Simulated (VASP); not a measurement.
# Rb2NaRhF6 (Fm-3m) in VASP: single point with r2SCAN

Aim: the single point of Rb2NaRhF6 with r2SCAN.

All numbers are computed with VASP 6.6.1; they aren't measurements. Logs are shortened: lines on timing, memory, paths and dates and some standing lists are left out, and cuts for length are marked.

## (1) The cell of the first run

The structure is cubic, space group Fm-3m (No. 225). Conventional cell: a = 8.635 Å, b = 8.635 Å, c = 8.635 Å, α = 90.00°, β = 90.00°, γ = 90.00°. Within 4.0 Å of Rb (site symmetry -43m) lie 12 F at 3.06 Å and 4 Na at 3.74 Å and 4 Rh at 3.74 Å. Within 3.1 Å of Na (site symmetry m-3m) lie 6 F at 2.32 Å. Rh (site symmetry m-3m) has 6 F at 2.00 Å within 2.6 Å. F (site symmetry 4mm) has 1 Rh at 2.00 Å and 1 Na at 2.32 Å within 2.6 Å.

## (2) Single point, r2SCAN

Input file POSCAR:

```
Rb2NaRhF6
1.0
    0.0000000000      4.3176884400      4.3176884400
    4.3176884400      0.0000000000      4.3176884400
    4.3176884400      4.3176884400      0.0000000000
Rb Na Rh F
2 1 1 6
Direct
    0.2500000000      0.2500000000      0.2500000000
    0.7500000000      0.7500000000      0.7500000000
    0.5000000000      0.5000000000      0.5000000000
    0.0000000000      0.0000000000      0.0000000000
    0.7685249215      0.2314750785      0.2314750785
    0.2314750785      0.7685249215      0.2314750785
    0.2314750785      0.7685249215      0.7685249215
    0.7685249215      0.2314750785      0.7685249215
    0.2314750785      0.2314750785      0.7685249215
    0.7685249215      0.7685249215      0.2314750785
```

Input file INCAR.step1:

```
SYSTEM = Rb2NaRhF6
ALGO = Normal
EDIFF = 1E-4
ENCUT = 520
GGA = PE
ISMEAR = -1
LASPH = .True.
LCHARG = .False.
LREAL = .False.
LWAVE = .True.
NBANDS = 52
NELM = 60
PREC = Accurate
SIGMA = 0.02
```

Input file INCAR.step2:

```
SYSTEM = Rb2NaRhF6
ALGO = Normal
EDIFF = 1E-6
ENCUT = 520
ISIF = 2
ISMEAR = -1
ISTART = 1
LASPH = .True.
LCHARG = .True.
LELF = .True.
LMIXTAU = .True.
LREAL = .False.
LVHAR = .True.
LWAVE = .False.
METAGGA = R2SCAN
NBANDS = 52
NELM = 60
PREC = Accurate
SIGMA = 0.02
```

Input file KPOINTS:

```
k-points
0
Gamma
  6 6 6
  0 0 0
```

Potentials or basis: VASP PAW PBE potentials, release 64 (Rb_sv, Na_pv, Rh_pv, F).

On the command line:

```
> cat potpaw_PBE.64/Rb_sv/POTCAR potpaw_PBE.64/Na_pv/POTCAR potpaw_PBE.64/Rh_pv/POTCAR potpaw_PBE.64/F/POTCAR > POTCAR
> cp INCAR.step1 INCAR
> mpirun -np 1 vasp_std > vasp.out
> cp INCAR.step2 INCAR
> mpirun -np 1 vasp_std > vasp.out
```

OUTCAR:

```text
SYSTEM = Rb2NaRhF6
   EDIFF = 1E-6
   ENCUT = 520
   ISIF = 2
   ISMEAR = -1
   ISTART = 1
   LASPH = .True.
   LREAL = .False.
   METAGGA = R2SCAN
   NELM = 60
   PREC = Accurate

 ion  position               nearest neighbor table
   1  0.250  0.250  0.250-   5 3.06   8 3.06   6 3.06   7 3.06   7 3.06   8 3.06   5 3.06   6 3.06
                             9 3.06  10 3.06  10 3.06   9 3.06   4 3.74   4 3.74   4 3.74   3 3.74
   2  0.750  0.750  0.750-   7 3.06   8 3.06   5 3.06   6 3.06   5 3.06   8 3.06   6 3.06   7 3.06
                             9 3.06  10 3.06  10 3.06   9 3.06   3 3.74   3 3.74   4 3.74   3 3.74
   3  0.500  0.500  0.500-   5 2.32   6 2.32   7 2.32   8 2.32   9 2.32  10 2.32   1 3.74   1 3.74
                             1 3.74   2 3.74   2 3.74   2 3.74   2 3.74   1 3.74
   4  0.000  0.000  0.000-   5 2.00   6 2.00   7 2.00   8 2.00   9 2.00  10 2.00   2 3.74   2 3.74
                             2 3.74   1 3.74   1 3.74   1 3.74   2 3.74   1 3.74
   5  0.769  0.231  0.231-   4 2.00   3 2.32   1 3.06   2 3.06   2 3.06   1 3.06
   6  0.231  0.769  0.231-   4 2.00   3 2.32   1 3.06   2 3.06   2 3.06   1 3.06
   7  0.231  0.769  0.769-   4 2.00   3 2.32   2 3.06   2 3.06   1 3.06   1 3.06
   8  0.769  0.231  0.769-   4 2.00   3 2.32   2 3.06   2 3.06   1 3.06   1 3.06
   9  0.231  0.231  0.769-   4 2.00   3 2.32   1 3.06   2 3.06   2 3.06   1 3.06
  10  0.769  0.769  0.231-   4 2.00   3 2.32   2 3.06   2 3.06   1 3.06   1 3.06

  LATTYP: Found a face centered cubic cell.
 ALAT       =     8.6353768800

  Lattice vectors:

 A1 = (   0.0000000000,   4.3176884400,   4.3176884400)
 A2 = (   4.3176884400,   0.0000000000,   4.3176884400)
 A3 = (   4.3176884400,   4.3176884400,   0.0000000000)

Analysis of symmetry for initial positions (statically):
=====================================================================
 Subroutine PRICEL returns:
 Original cell was already a primitive cell.

 Routine SETGRP: Setting up the symmetry group for a
 face centered cubic supercell.

 Subroutine GETGRP returns: Found 48 space group operations
 (whereof 48 operations were pure point group operations)
 out of a pool of 48 trial point group operations.

The static configuration has the point symmetry O_h .

Analysis of symmetry for dynamics (positions and initial velocities):
=====================================================================
 Subroutine PRICEL returns:
 Original cell was already a primitive cell.

 Routine SETGRP: Setting up the symmetry group for a
 face centered cubic supercell.

 Subroutine GETGRP returns: Found 48 space group operations
 (whereof 48 operations were pure point group operations)
 out of a pool of 48 trial point group operations.

The dynamic configuration has the point symmetry O_h .

 Subroutine INISYM returns: Found 48 space group operations
 (whereof 48 operations are pure point group operations),
 and found     1 'primitive' translations

----------------------------------------------------------------------------------------

                                     Primitive cell

  volume of cell :     160.9844

  direct lattice vectors                    reciprocal lattice vectors
     0.000000000  4.317688440  4.317688440    -0.115802705  0.115802705  0.115802705
     4.317688440  0.000000000  4.317688440     0.115802705 -0.115802705  0.115802705
     4.317688440  4.317688440  0.000000000     0.115802705  0.115802705 -0.115802705

  length of vectors
     6.106133550  6.106133550  6.106133550     0.200576168  0.200576168  0.200576168

  position of ions in fractional coordinates (direct lattice)
     0.250000000  0.250000000  0.250000000
     0.750000000  0.750000000  0.750000000
     0.500000000  0.500000000  0.500000000
     0.000000000  0.000000000  0.000000000
     0.768524922  0.231475078  0.231475078
     0.231475078  0.768524922  0.231475078
     0.231475078  0.768524922  0.768524922
     0.768524922  0.231475078  0.768524922
     0.231475078  0.231475078  0.768524922
     0.768524922  0.768524922  0.231475078

  ion indices of the primitive-cell ions
   primitive index   ion index
                 1           1
                 2           2
                 3           3
                 4           4
                 5           5
                 6           6
                 7           7
                 8           8
                 9           9
                10          10

----------------------------------------------------------------------------------------

 KPOINTS: k-points

Automatic generation of k-mesh.
 Grid dimensions read from file:
 generate k-points for:    6    6    6

 Generating k-lattice:

  Cartesian coordinates                     Fractional coordinates (reciprocal lattice)
    -0.019300451  0.019300451  0.019300451     0.166666667  0.000000000  0.000000000
     0.019300451 -0.019300451  0.019300451     0.000000000  0.166666667  0.000000000
     0.019300451  0.019300451 -0.019300451     0.000000000  0.000000000  0.166666667

  Length of vectors
     0.033429361  0.033429361  0.033429361

  Shift w.r.t. Gamma in fractional coordinates (k-lattice)
     0.000000000  0.000000000  0.000000000

 Subroutine IBZKPT returns following result:
 ===========================================

 Found     16 irreducible k-points:

 Following reciprocal coordinates:
            Coordinates               Weight
  0.000000  0.000000  0.000000      1.000000
  0.166667  0.000000  0.000000      8.000000
  0.333333  0.000000  0.000000      8.000000
  0.500000  0.000000  0.000000      4.000000
  0.166667  0.166667  0.000000      6.000000
  0.333333  0.166667  0.000000     24.000000
[... 8 lines left out ...]
 -0.333333  0.333333  0.166667     24.000000
 -0.333333  0.500000  0.166667     12.000000
   k-points           NKPTS =     16   k-points in BZ     NKDIM =     16   number of bands    NBANDS=     52
   number of dos      NEDOS =    301   number of ions     NIONS =     10
   total plane-waves  NPLWV = 110592
   dimension x,y,z NGX =    48 NGY =   48 NGZ =   48
   dimension x,y,z NGXF=    96 NGYF=   96 NGZF=   96
   ions per type =               2   1   1   6
   NGX,Y,Z   is equivalent  to a cutoff of  13.07, 13.07, 13.07 a.u.
   NGXF,Y,Z  is equivalent  to a cutoff of  26.14, 26.14, 26.14 a.u.
 SYSTEM =  Rb2NaRhF6
   PREC   = accura    normal or accurate (medium, high low for compatibility)
   ISTART =      1    job   : 0-new  1-cont  2-samecut
   ICHARG =      0    charge: 1-file 2-atom 10-const
   ISPIN  =      1    spin polarized calculation?
   LNONCOLLINEAR =      F non collinear calculations
   LSORBIT =      F    spin-orbit coupling
   LASPH  =      T    aspherical Exc in radial PAW
   ENCUT  =  520.0 eV  38.22 Ry    6.18 a.u.  11.35 11.35 11.35*2*pi/ulx,y,z
   NELM   =     60;   NELMIN=  2; NELMDL=  0     # of ELM steps
   EDIFF  = 0.1E-05   stopping-criterion for ELM
   LREAL  =      F    real-space projection
   EDIFFG = 0.1E-04   stopping-criterion for IOM
   NSW    =      0    number of steps for IOM
   IBRION =     -1    ionic relax: 0-MD 1-quasi-New 2-CG
   NFREE  =      0    steps in history (QN), initial steepest desc. (CG)
   ISIF   =      2    stress and relaxation
   ISYM   =      2    0-nonsym 1-usesym 2-fastsym
   POTIM  = 0.5000    time-step for ionic-motion
   TEBEG  =    0.0;   TEEND  =   0.0 temperature during run
   PSTRESS=    0.0 pullay stress
   NELECT =      82.0000    total number of electrons
   NUPDOWN=      -1.0000    fix difference up-down
   EMIN   =  10.00;   EMAX   =-10.00  energy-range for DOS
   EFERMI =   0.00;   METHOD = LEGACY
   ISMEAR =    -1;   SIGMA  =   0.02  broadening in eV -4-tet -1-fermi 0-gaus
   EFERMI_NEDOS =   21; number of points for ismear=-14 and -15
   IALGO  =     38    algorithm
   IMIX   =      4    mixing-type and parameters
     AMIX     =   0.40;   BMIX     =  1.00
     AMIX_MAG =   1.60;   BMIX_MAG =  1.00
  volume/ion in A,a.u.               =      16.10       108.64
  Fermi-wavevector in a.u.,A,eV,Ry     =   1.307429  2.470683 23.257403  1.709371
  Thomas-Fermi vector in A             =   2.438164
   LORBIT       =      0    0 simple, 1 ext, 2 COOP (PROOUT), +10 PAW based schemes
   METAGGA = R2SCAN    functional components
   LHFCALC =     F    Hartree Fock is set to
   AEXX    =    0.0000 exact exchange contribution
   IVDW    =     0    specifies the selected vdW correction
   LEPSILON=     F    determine dielectric tensor
   LRPA    =     F    only Hartree local field effects (RPA)
 non-spin polarized calculation
  energy-cutoff  :      520.00
  volume of cell :      160.98
 maximum number of plane-waves:      4356
 NGX is ok and might be reduce to    48
   NGX = 23   NGY = 23   NGZ = 23

 number of electron      81.9999988 magnetization

 Free energy of the ion-electron system (eV)
  ---------------------------------------------------
  ext. energy  EPLUGINS =         0.00000000
  ---------------------------------------------------
  free energy    TOTEN  =      -100.61389194 eV

  energy without entropy =     -100.61389194  energy(sigma->0) =     -100.61389194

 E-fermi :   0.6778     XC(G=0):  -9.6798

 val. band max:        0.1337815261   @ k =   0.5000   0.5000   0.0000
 cond. band min:       2.6469985519   @ k =   0.5000   0.5000   0.0000
 fundamental gap:      2.5132170258
 Fermi energy:         0.6777597140

 k-point     1 :       0.0000    0.0000    0.0000
  band No.  band energies     occupation
      1     -47.3906      2.00000
      2     -47.3906      2.00000
      3     -47.3906      2.00000
      4     -25.6179      2.00000
      5     -25.5365      2.00000
      6     -23.5164      2.00000
[... 44 lines left out ...]
     51      10.6733      0.00000
     52      10.6733      0.00000
[... 823 lines left out ...]
     51      10.6056      0.00000
     52      10.6205      0.00000

------------------------ aborting loop because EDIFF is reached ----------------------------------------

  FORCE on cell =-STRESS in cart. coord.  units (eV):
  Direction    XX          YY          ZZ          XY          YZ          ZX
  --------------------------------------------------------------------------------------
  -------------------------------------------------------------------------------------
  Total       -2.3652139     -2.3652139     -2.3652139     -0.0000000      0.0000000     -0.0000000
  in kB      -23.5394934    -23.5394934    -23.5394934     -0.0000000      0.0000000     -0.0000000
  external PRESSURE =     -23.5394934 kB  Pullay stress =       0.0000000 kB

 VOLUME and BASIS-vectors are now :
 -----------------------------------------------------------------------------
  energy-cutoff  :      520.00
  volume of cell :      160.98
      direct lattice vectors                 reciprocal lattice vectors
     0.000000000  4.317688440  4.317688440    -0.115802705  0.115802705  0.115802705
     4.317688440  0.000000000  4.317688440     0.115802705 -0.115802705  0.115802705
     4.317688440  4.317688440  0.000000000     0.115802705  0.115802705 -0.115802705

 POSITION                                       TOTAL-FORCE (eV/Angst)
 -----------------------------------------------------------------------------------
      2.15884      2.15884      2.15884        -0.000000     -0.000000     -0.000000
      6.47653      6.47653      6.47653         0.000000     -0.000000      0.000000
      4.31769      4.31769      4.31769        -0.000000     -0.000000      0.000000
      0.00000      0.00000      0.00000        -0.000000     -0.000000      0.000000
      1.99887      4.31769      4.31769         0.096581     -0.000000      0.000000
      4.31769      1.99887      4.31769        -0.000000      0.096581      0.000000
      6.63650      4.31769      4.31769        -0.096581     -0.000000      0.000000
      4.31769      6.63650      4.31769        -0.000000     -0.096581      0.000000
      4.31769      4.31769      1.99887        -0.000000     -0.000000      0.096581
      4.31769      4.31769      6.63650        -0.000000     -0.000000     -0.096581
 -----------------------------------------------------------------------------------
    total drift:                               -0.000000     -0.000000      0.000000

  FREE ENERGIE OF THE ION-ELECTRON SYSTEM (eV)
  ---------------------------------------------------
  free  energy   TOTEN  =      -100.6138919361 eV

  energy  without entropy=     -100.6138919361  energy(sigma->0) =     -100.61389194
```

It took 20 min on 1 thread of AMD EPYC 7R13, shared host; peak memory 0.41 GiB.

Results:

* Free energy: -100.6139 eV
* Pressure: -2.4 GPa
* Largest force: 0.097 eV/Å
* Band gap on the k mesh: 2.51 eV

Forces on the atoms (eV/Å):
```
Rb   0.000  0.000  0.000
Rb   0.000  0.000  0.000
Na   0.000  0.000  0.000
Rh   0.000  0.000  0.000
F    0.097  0.000  0.000
F    0.000  0.097  0.000
F   -0.097  0.000  0.000
F    0.000 -0.097  0.000
F    0.000  0.000  0.097
F    0.000  0.000 -0.097
```

Levels at points of the mesh, in eV from the valence-band top:
```
           k point  band 37  band 38  band 39  band 40  band 41  band 42  band 43  band 44  band 45  band 46
(0.00, 0.00, 0.00)    -2.83    -2.83    -0.14    -0.14    -0.14     2.90     2.90     5.03     7.66     7.66
(0.50, 0.00, 0.00)    -3.02    -2.96    -0.11    -0.07    -0.07     2.82     2.82     7.19     7.22     8.92
(0.50, 0.50, 0.00)    -3.17    -2.84    -0.19     0.00     0.00     2.51     2.92     7.34     8.31     8.38
```

Caveat: the PAW data sets were made with another functional, which shifts forces and pressure a little. r2SCAN opens gaps a little over a GGA but as a rule still falls short of measured ones.
